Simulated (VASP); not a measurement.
# SrCo2As2: input slips in a relaxation and what they do

Some relaxations of SrCo2As2 get a fault in the input on purpose. Which of them show, and how? The starting structure is a computed structure from the Materials Project. The first relaxation on each setting starts from this cell expanded by 3 % in volume.

Method: Kohn-Sham DFT with plane waves and PAW; PBEsol, in VASP 6.6.1.

## 1. Set-up

Symmetry: I4/mmm, No. 139, tetragonal system. The conventional cell has a = 3.982 Å, b = 3.982 Å, c = 11.449 Å, α = 90.00°, β = 90.00°, γ = 90.00°. Sr has 8 As at 3.29 Å and 8 Co at 3.49 Å nearest. Nearest to As lie 4 Co at 2.30 Å and 4 Sr at 3.29 Å. Nearest to Co lie 4 As at 2.30 Å and 4 Co at 2.82 Å and 4 Sr at 3.49 Å. Farther neighbours are not listed.

Structure file:

```
Sr As Co
1.0
    -3.98151    0.00000    0.00000
     0.00000    3.98151    0.00000
     1.99076   -1.99076   -5.72436
Sr As Co
1 2 2
Direct
  0.00000 0.00000 0.00000
  0.35135 0.35135 0.70271
  0.64865 0.64865 0.29729
  0.25000 0.75000 0.50000
  0.75000 0.25000 0.50000
```

## 2. Reference relaxation

This run starts from the cell of an earlier relaxation, which isn't shown; the restart sets up the plane waves anew.

Input file INCAR:

```
SYSTEM = SrCo2As2
PREC = Accurate
ENCUT = 450
EDIFF = 1E-06
NELM = 100
ISMEAR = 1
SIGMA = 0.15
LREAL = .FALSE.
ALGO = Normal
GGA = PS
NBANDS = 30
ISPIN = 2
MAGMOM = 0 0 0 2 2
LASPH = .TRUE.
LMAXMIX = 4
LORBIT = 11
LWAVE = .FALSE.
LCHARG = .FALSE.
KPAR = 8
IBRION = 2
NSW = 50
ISIF = 3
EDIFFG = -0.006
```

Input file POSCAR:

```
SrCo2As2
1.0
   -3.9109933246      0.0000000000      0.0000000000
    0.0000000000      3.9109933246      0.0000000000
    1.9554966623     -1.9554966623     -5.7127026736
Sr As Co
1 2 2
Direct
    0.0000000000      0.0000000000      0.0000000000
    0.3557362197      0.3557362197      0.7114724395
    0.6442637803      0.6442637803      0.2885275605
    0.2500000000      0.7500000000      0.5000000000
    0.7500000000      0.2500000000      0.5000000000
```

Input file KPOINTS:

```
Automatic mesh
0
Gamma
8 8 8
0 0 0
```

PAW data sets: Sr_sv, As and Co (PBE family, release 64).

Run with:

```console
> mpirun -np 8 vasp_std
```

The log of the run:

```text
[banner, memory and clock lines left out]
running    8 mpi-ranks, on    1 nodes
 distrk:  each k-point on    1 cores,    8 groups
 distr:  one band on    1 cores,    1 groups

 POSCAR found type information on POSCAR SrAsCo
 POSCAR found :  3 types and       5 ions
|                                                                             |
|           W    W    AA    RRRRR   N    N  II  N    N   GGGG   !!!           |
|           W    W   A  A   R    R  NN   N  II  NN   N  G    G  !!!           |
|           W    W  A    A  R    R  N N  N  II  N N  N  G       !!!           |
|           W WW W  AAAAAA  RRRRR   N  N N  II  N  N N  G  GGG   !            |
|           WW  WW  A    A  R   R   N   NN  II  N   NN  G    G                |
|           W    W  A    A  R    R  N    N  II  N    N   GGGG   !!!           |
|                                                                             |
|     For optimal performance we recommend to set                             |
|       NCORE = 2 up to number-of-cores-per-socket                            |
|     NCORE specifies how many cores store one orbital (NPAR=cpu/NCORE).      |
|     This setting can greatly improve the performance of VASP for DFT.       |
|     The default, NCORE=1 might be grossly inefficient on modern             |
|     multi-core architectures or massively parallel machines. Do your        |
|     Unfortunately you need to use the default for GW and RPA                |
|     calculations (for HF NCORE is supported but not extensively tested      |
|     yet).                                                                   |
|                                                                             |

|                                                                             |
|               ----> ADVICE to this user running VASP <----                  |
|                                                                             |
|     You enforced a specific xc type in the INCAR file but a different       |
|     [... a line on the potential file left out ...]
|     I HOPE YOU KNOW WHAT YOU ARE DOING!                                     |
|                                                                             |

 LDA part: xc-table for (Slater+PW92), standard interpolation
 POSCAR, INCAR and KPOINTS ok, starting setup
 FFT: planning ... GRIDC
 FFT: planning ... GRID_SOFT
 FFT: planning ... GRID
 WAVECAR not read
 entering main loop
       N       E                     dE             d eps       ncg     rms          rms(c)
DAV:   1     0.255907990078E+03    0.25591E+03   -0.15228E+04  7080   0.119E+03
DAV:   2    -0.131772164380E+02   -0.26909E+03   -0.25472E+03  7236   0.289E+02
DAV:   3    -0.327367083802E+02   -0.19559E+02   -0.18968E+02  8662   0.882E+01
DAV:   4    -0.334935060118E+02   -0.75680E+00   -0.75102E+00 11514   0.152E+01
DAV:   5    -0.335093701972E+02   -0.15864E-01   -0.15854E-01  9070   0.182E+00    0.294E+01
DAV:   6    -0.444241191366E+02   -0.10915E+02   -0.70972E+01  8614   0.107E+02    0.341E+01
DAV:   7    -0.305504961145E+02    0.13874E+02   -0.36041E+01  8930   0.862E+01    0.866E+00
DAV:   8    -0.309296311956E+02   -0.37914E+00   -0.36402E+00  9172   0.101E+01    0.694E+00
DAV:   9    -0.307496923284E+02    0.17994E+00   -0.55015E-01 10242   0.847E+00    0.305E+00
DAV:  10    -0.307579352551E+02   -0.82429E-02   -0.39576E-02  9798   0.124E+00    0.192E+00
DAV:  11    -0.307726251139E+02   -0.14690E-01   -0.35018E-02  9534   0.174E+00    0.494E-01
DAV:  12    -0.307725096991E+02    0.11541E-03   -0.51710E-03 10018   0.669E-01    0.253E-01
DAV:  13    -0.307724473523E+02    0.62347E-04   -0.42921E-04  8918   0.120E-01    0.109E-01
DAV:  14    -0.307724406334E+02    0.67189E-05   -0.89754E-05 10754   0.818E-02    0.492E-02
DAV:  15    -0.307724465281E+02   -0.58947E-05   -0.34672E-05 10140   0.420E-02    0.199E-02
DAV:  16    -0.307724471484E+02   -0.62027E-06   -0.72189E-06  9852   0.168E-02
   1 F= -.30772447E+02 E0= -.30773272E+02  d E =-.307724E+02  mag=     0.9953
 curvature:   0.00 expect dE= 0.000E+00 dE for cont linesearch  0.000E+00
 trial: gam= 0.00000 g(F)=  0.199E-05 g(S)=  0.115E-04 ort = 0.000E+00 (trialstep = 0.100E+01)
 search vector abs. value=  0.135E-04
 reached required accuracy - stopping structural energy minimisation
```

The job ended after 34 s (8 MPI ranks of Intel Xeon 6975P-C (Granite Rapids), shared host; peak memory 3 GiB).

The logs omit lines about the potential files and the build; timing stands in the text.

Parts of OUTCAR (step 2):

```text
ion  position               nearest neighbor table
   1  0.000  0.000  0.000-   2 3.22   3 3.22   3 3.22   3 3.22   2 3.22   2 3.22   3 3.22   2 3.22
                             5 3.46   4 3.46   5 3.46   5 3.46   5 3.46   4 3.46   4 3.46   4 3.46
   2  0.356  0.356  0.711-   4 2.30   5 2.30   4 2.30   5 2.30   1 3.22   1 3.22   1 3.22   1 3.22

  LATTYP: Found a body centered tetragonal cell.
 ALAT       =     3.9109933246
 C/A-ratio  =     2.9213563918

 Subroutine GETGRP returns: Found 16 space group operations
 (whereof 16 operations were pure point group operations)

The static configuration has the point symmetry D_4h.

 Found     59 irreducible k-points:

   k-points           NKPTS =     59   k-points in BZ     NKDIM =     59   number of bands    NBANDS=     30

   dimension x,y,z NGX =    28 NGY =   28 NGZ =   48
   dimension x,y,z NGXF=    56 NGYF=   56 NGZF=   96

   ENCUT  =  450.0 eV  33.07 Ry    5.75 a.u.   6.76  6.76 10.98*2*pi/ulx,y,z

   NELECT =      38.0000    total number of electrons

 k-points in reciprocal lattice and weights: Automatic mesh
   0.00000000  0.00000000  0.00000000       0.002
   0.12500000  0.00000000  0.00000000       0.016
   0.25000000  0.00000000  0.00000000       0.016
   0.37500000  0.00000000 -0.00000000       0.016
   0.50000000  0.00000000  0.00000000       0.008
   0.12500000  0.12500000  0.00000000       0.016
   0.25000000  0.12500000  0.00000000       0.031
   0.37500000  0.12500000  0.00000000       0.031
   0.50000000  0.12500000  0.00000000       0.031
[...]
0.12500000  0.12500000  0.37500000       0.008
   0.00000000  0.00000000  0.50000000       0.002

 average (electrostatic) potential at core
       1 -34.3940       2 -47.9120       3 -47.9120       4 -81.6130       5 -81.6130

 E-fermi :   6.5535

 spin component 1
 k-point     1 :       0.0000    0.0000    0.0000
  band No.  band energies     occupation
    ...
     15       5.1323      1.00000
     16       5.5292      1.00000
     17       5.7257      1.00000
     18       5.7257      1.00000
     19       5.8955      1.00000
     20       7.1791     -0.00000
     21       8.5696     -0.00000
     22       8.5696     -0.00000
     23       9.4247     -0.00000
     24      10.0371      0.00000
    ...

 k-point     2 :       0.1250    0.0000    0.0000
  band No.  band energies     occupation
    ...
     15       5.1589      1.00000
     16       5.4487      1.00000
     17       5.4976      1.00000
     18       5.5745      1.00000
     19       6.1792      1.00118
     20       6.9114     -0.00190
     21       8.3296     -0.00000
     22       8.4769     -0.00000
     23       9.6532      0.00000
     24      10.2920      0.00000
    ...

 k-point     3 :       0.2500    0.0000    0.0000
  band No.  band energies     occupation
    ...
     15       5.1655      1.00000
     16       5.1902      1.00000
     17       5.2244      1.00000
     18       5.4008      1.00000
     19       6.4851      0.84511
     20       6.6291      0.12759
     21       7.9281     -0.00000
     22       8.8185     -0.00000
     23       9.2488     -0.00000
     24      10.4186      0.00000
    ...

 k-point     4 :       0.3750    0.0000   -0.0000
  band No.  band energies     occupation
    ...
     15       4.8347      1.00000
     16       4.9261      1.00000
     17       5.0670      1.00000
     18       5.3192      1.00000
     19       6.5449      0.54843
     20       6.9843     -0.00019
     21       7.8557     -0.00000
     22       8.0853     -0.00000
     23       9.7452      0.00000
     24      10.0808      0.00000
    ...

 k-point     5 :       0.5000    0.0000    0.0000
  band No.  band energies     occupation
    ...
     14       4.4732      1.00000
     15       4.7209      1.00000
     16       4.7360      1.00000
     17       5.0256      1.00000
     18       5.2484      1.00000
     19       7.0248     -0.00004
     20       7.0884     -0.00000
     21       7.2585     -0.00000
     22       8.0768     -0.00000
     23       9.6369      0.00000
    ...

 k-point     6 :       0.1250    0.1250    0.0000
  band No.  band energies     occupation
    ...
     15       5.1578      1.00000
     16       5.3781      1.00000
     17       5.3866      1.00000
     18       5.5569      1.00000
     19       6.1856      1.00143
     20       6.9283     -0.00117
     21       7.6161     -0.00000
     22       9.2137     -0.00000
     23       9.2808     -0.00000
     24      10.3728      0.00000
    ...

  Total        0.0212161      0.0212161      0.0171760      0.0000000      0.0000000      0.0000000
  in kB        0.3890094      0.3890094      0.3149317      0.0000000      0.0000000      0.0000000
  external PRESSURE =       0.3643168 kB  Pullay stress =       0.0000000 kB

  energy-cutoff  :      450.00
  volume of cell :       87.38
      direct lattice vectors                 reciprocal lattice vectors
    -3.910993325  0.000000000  0.000000000    -0.255689518  0.000000000 -0.087524247
     0.000000000  3.910993325  0.000000000     0.000000000  0.255689518 -0.087524247
     1.955496662 -1.955496662 -5.712702674     0.000000000  0.000000000 -0.175048494

 POSITION                                       TOTAL-FORCE (eV/Angst)
 -----------------------------------------------------------------------------------
      0.00000      0.00000      0.00000         0.000000     -0.000000      0.000000
      0.00000     -0.00000     -4.06443        -0.000000      0.000000     -0.004538
     -1.95550      1.95550     -1.64827         0.000000     -0.000000      0.004538
      0.00000      1.95550     -2.85635        -0.000000      0.000000      0.000000
     -1.95550      0.00000     -2.85635         0.000000     -0.000000      0.000000
 -----------------------------------------------------------------------------------
    total drift:                               -0.000000      0.000000     -0.000000

  FREE ENERGIE OF THE ION-ELECTRON SYSTEM (eV)
  ---------------------------------------------------
  free  energy   TOTEN  =       -30.7724471484 eV

  energy  without entropy=      -30.7749224436  energy(sigma->0) =      -30.77327225

 reached required accuracy - stopping structural energy minimisation

 total charge
# of ion       s       p       d       tot
------------------------------------------
    1        2.008   5.748   0.261   8.018
    2        1.213   1.577   0.088   2.878
    3        1.213   1.577   0.088   2.878
    4        0.427   0.503   7.486   8.416
    5        0.427   0.503   7.486   8.416
--------------------------------------------------
tot          5.289   9.908  15.409  30.606

 magnetization (x)
# of ion       s       p       d       tot
------------------------------------------
    1        0.001   0.002   0.009   0.012
    2        0.001   0.002  -0.001   0.002
    3        0.001   0.002  -0.001   0.002
    4        0.008  -0.000   0.469   0.477
    5        0.008  -0.000   0.469   0.477
--------------------------------------------------
tot          0.020   0.004   0.943   0.968

[... 6 further parts left out ...]
```

CONTCAR:

```
SrCo2As2
   1.00000000000000
    -3.9109933246000002    0.0000000000000000    0.0000000000000000
     0.0000000000000000    3.9109933246000002    0.0000000000000000
     1.9554966623000001   -1.9554966623000001   -5.7127026735999999
  Sr              As              Co
     1     2     2
Direct
     0.0000000000000000    0.0000000000000000    0.0000000000000000
     0.3557362196999989    0.3557362196999989    0.7114724394999996
     0.6442637803000011    0.6442637803000011    0.2885275605000004
     0.2500000000000000    0.7500000000000000    0.5000000000000000
     0.7500000000000000    0.2500000000000000    0.5000000000000000
```

The PAW data sets were made with PBE, which is usual practice but a small mismatch for other functionals. The run keeps the 16 symmetry operations of its start, so it cannot find a distortion of lower symmetry.

The reference relaxation ends at 17.476 Å³ an atom.

## 3. Relaxation with a smearing far too wide

A slip made on purpose: a smearing far too wide. Against step 2 the input has ISMEAR = 0 and SIGMA = 2 (also changed: NELM).

INCAR: that of step 2 with these lines changed.

```diff
@@ -4,5 +4,5 @@
 EDIFF = 1E-06
-NELM = 100
-ISMEAR = 1
-SIGMA = 0.15
+NELM = 60
+ISMEAR = 0
+SIGMA = 2
 LREAL = .FALSE.
```

Input file POSCAR:

```
SrCo2As2
1.0
   -4.0209380957      0.0000000000      0.0000000000
    0.0000000000      4.0209380957      0.0000000000
    2.0104690478     -2.0104690478     -5.7810437309
Sr As Co
1 2 2
Direct
    0.0000000000      0.0000000000      0.0000000000
    0.3513547100      0.3513547100      0.7027094200
    0.6486452900      0.6486452900      0.2972905800
    0.2500000000      0.7500000000      0.5000000000
    0.7500000000      0.2500000000      0.5000000000
```

KPOINTS is that of step 2.

Run with:

```console
> mpirun -np 8 vasp_std
```

The log of the run:

```text
[banner, memory and clock lines left out]
running    8 mpi-ranks, on    1 nodes
[...]
[... a notice as in an earlier step ...]

 [... a notice as in an earlier step ...]

 LDA part: xc-table for (Slater+PW92), standard interpolation
 POSCAR, INCAR and KPOINTS ok, starting setup
[...]
entering main loop
       N       E                     dE             d eps       ncg     rms          rms(c)
DAV:   1     0.245669189010E+03    0.24567E+03   -0.15159E+04  7088   0.116E+03
DAV:   2    -0.178740971525E+02   -0.26354E+03   -0.24947E+03  7254   0.284E+02
DAV:   3    -0.371049002780E+02   -0.19231E+02   -0.18577E+02  8620   0.861E+01
DAV:   4    -0.379054284610E+02   -0.80053E+00   -0.79196E+00 11814   0.153E+01
[...]
DAV:  14    -0.346729868647E+02    0.50335E-04   -0.10241E-04  9934   0.741E-02    0.428E-02
DAV:  15    -0.346729853015E+02    0.15632E-05   -0.16674E-05  9034   0.213E-02    0.287E-02
DAV:  16    -0.346729843438E+02    0.95766E-06   -0.16166E-06  6364   0.111E-02
[...]
9 F= -.34778214E+02 E0= -.30894206E+02  d E =-.360042E-03  mag=     0.0000
  11 F= -.34778533E+02 E0= -.30882113E+02  d E =-.678366E-03  mag=    -0.0000
  13 F= -.34778518E+02 E0= -.30878988E+02  d E =-.664022E-03  mag=     0.0000
  15 F= -.34778530E+02 E0= -.30881019E+02  d E =-.675904E-03  mag=     0.0000
  17 F= -.34778631E+02 E0= -.30887296E+02  d E =-.100871E-03  mag=    -0.0000
  19 F= -.34778624E+02 E0= -.30889514E+02  d E =-.935588E-04  mag=    -0.0000
  21 F= -.34778677E+02 E0= -.30887552E+02  d E =-.534970E-04  mag=    -0.0000
  23 F= -.34778677E+02 E0= -.30886859E+02  d E =-.531761E-04  mag=    -0.0000
  25 F= -.34778680E+02 E0= -.30883142E+02  d E =-.315953E-05  mag=    -0.0000
  27 F= -.34778665E+02 E0= -.30880812E+02  d E =0.123991E-04  mag=     0.0000
  29 F= -.34778679E+02 E0= -.30882729E+02  d E =-.172186E-05  mag=     0.0000
  31 F= -.34778704E+02 E0= -.30884518E+02  d E =-.250362E-04  mag=     0.0000
  32 F= -.34778707E+02 E0= -.30887277E+02  d E =-.285501E-04  mag=     0.0000
[...]
hard stop encountered!  aborting job ...
[...]
|     The electronic self-consistency was not achieved in the given           |
[...]
soft stop encountered!  aborting job ...
  33 F= -.34778715E+02 E0= -.30886593E+02  d E =-.778425E+01  mag=    -0.0000
 deleting file STOPCAR
```

Elapsed: 6.8 min, on 8 MPI ranks; peak memory 3.4 GiB.

Logs of long relaxations may skip ionic steps without a mark.

The run was stopped at its time limit, after 33 ionic steps.

## 4. Relaxation with too few electronic steps

A slip made on purpose: too few electronic steps. Against step 2 the input has NELM = 4 (also changed: NSW).

INCAR: that of step 3 with these lines changed.

```diff
@@ -4,5 +4,5 @@
 EDIFF = 1E-06
-NELM = 60
-ISMEAR = 0
-SIGMA = 2
+NELM = 4
+ISMEAR = 1
+SIGMA = 0.15
 LREAL = .FALSE.
@@ -20,3 +20,3 @@
 IBRION = 2
-NSW = 50
+NSW = 30
 ISIF = 3
```

POSCAR is that of step 3.

KPOINTS is that of step 3.

Run with:

```console
> mpirun -np 8 vasp_std
```

The log of the run:

```text
[... set-up lines as in an earlier step ...]
 entering main loop
       N       E                     dE             d eps       ncg     rms          rms(c)
DAV:   1     0.248717909002E+03    0.24872E+03   -0.15159E+04  7088   0.116E+03
DAV:   2    -0.138471477859E+02   -0.26257E+03   -0.24880E+03  7254   0.283E+02
DAV:   3    -0.325425462731E+02   -0.18695E+02   -0.18147E+02  8620   0.854E+01
DAV:   4    -0.332935860176E+02   -0.75104E+00   -0.74501E+00 11814   0.150E+01
 [... a notice as in an earlier step ...]

   1 F= -.33293586E+02 E0= -.33294354E+02  d E =-.332936E+02  mag=     3.1826
[...]
-----------------------------------------------------------------------------
|                                                                             |
|     EEEEEEE  RRRRRR   RRRRRR   OOOOOOO  RRRRRR      ###     ###     ###     |
|     E        R     R  R     R  O     O  R     R     ###     ###     ###     |
|     E        R     R  R     R  O     O  R     R     ###     ###     ###     |
|     EEEEE    RRRRRR   RRRRRR   O     O  RRRRRR       #       #       #      |
|     E        R   R    R   R    O     O  R   R                               |
|     E        R    R   R    R   O     O  R    R      ###     ###     ###     |
|     EEEEEEE  R     R  R     R  OOOOOOO  R     R     ###     ###     ###     |
|                                                                             |
|     Orbital orthonormalization failed in the inversion of matrix            |
|     LAPACK: Routine ZPOTRF failed! kpoint: 1 spin: 1                        |
|                                                                             |
|     Possible solutions for this issue are:                                  |
|     - Please check whether the atoms are too close to each other.           |
|     - Decreasing POTIM might help during relaxations or MDs.                |
|     - Deleting CHGCAR or WAVECAR if incompatible with the structure.        |
|     - Try calculating without symmetrizing (ISYM = 0 or ISYM = -1).         |
|     - As last resort: using a different PAW for some of the atoms.          |
|                                                                             |
|       ---->  I REFUSE TO CONTINUE WITH THIS SICK JOB ... BYE!!! <----       |
|                                                                             |
 -----------------------------------------------------------------------------

1
1
1
1
1
1
1
1
```

Run time: 13 s. Hardware: 8 MPI ranks.

VASP stopped with this message: “Orbital orthonormalization failed in the inversion of matrix LAPACK: Routine ZPOTRF failed! kpoint: 1 spin: 1”.

(Continued in part 2 of 2.)

[Lines on the potential files, build, host, timing and source positions are cut from VASP's logs without a mark.]

[Logs are printed without paths, hosts, clocks, repeated set-up lines and the standing remarks that a program may print on its own settings, such as how far it seeks lower states.]

[Hosts, paths, dates, database ids (printed as entryN), source tags and the programs' standing remarks are cut or masked in the printed files.]
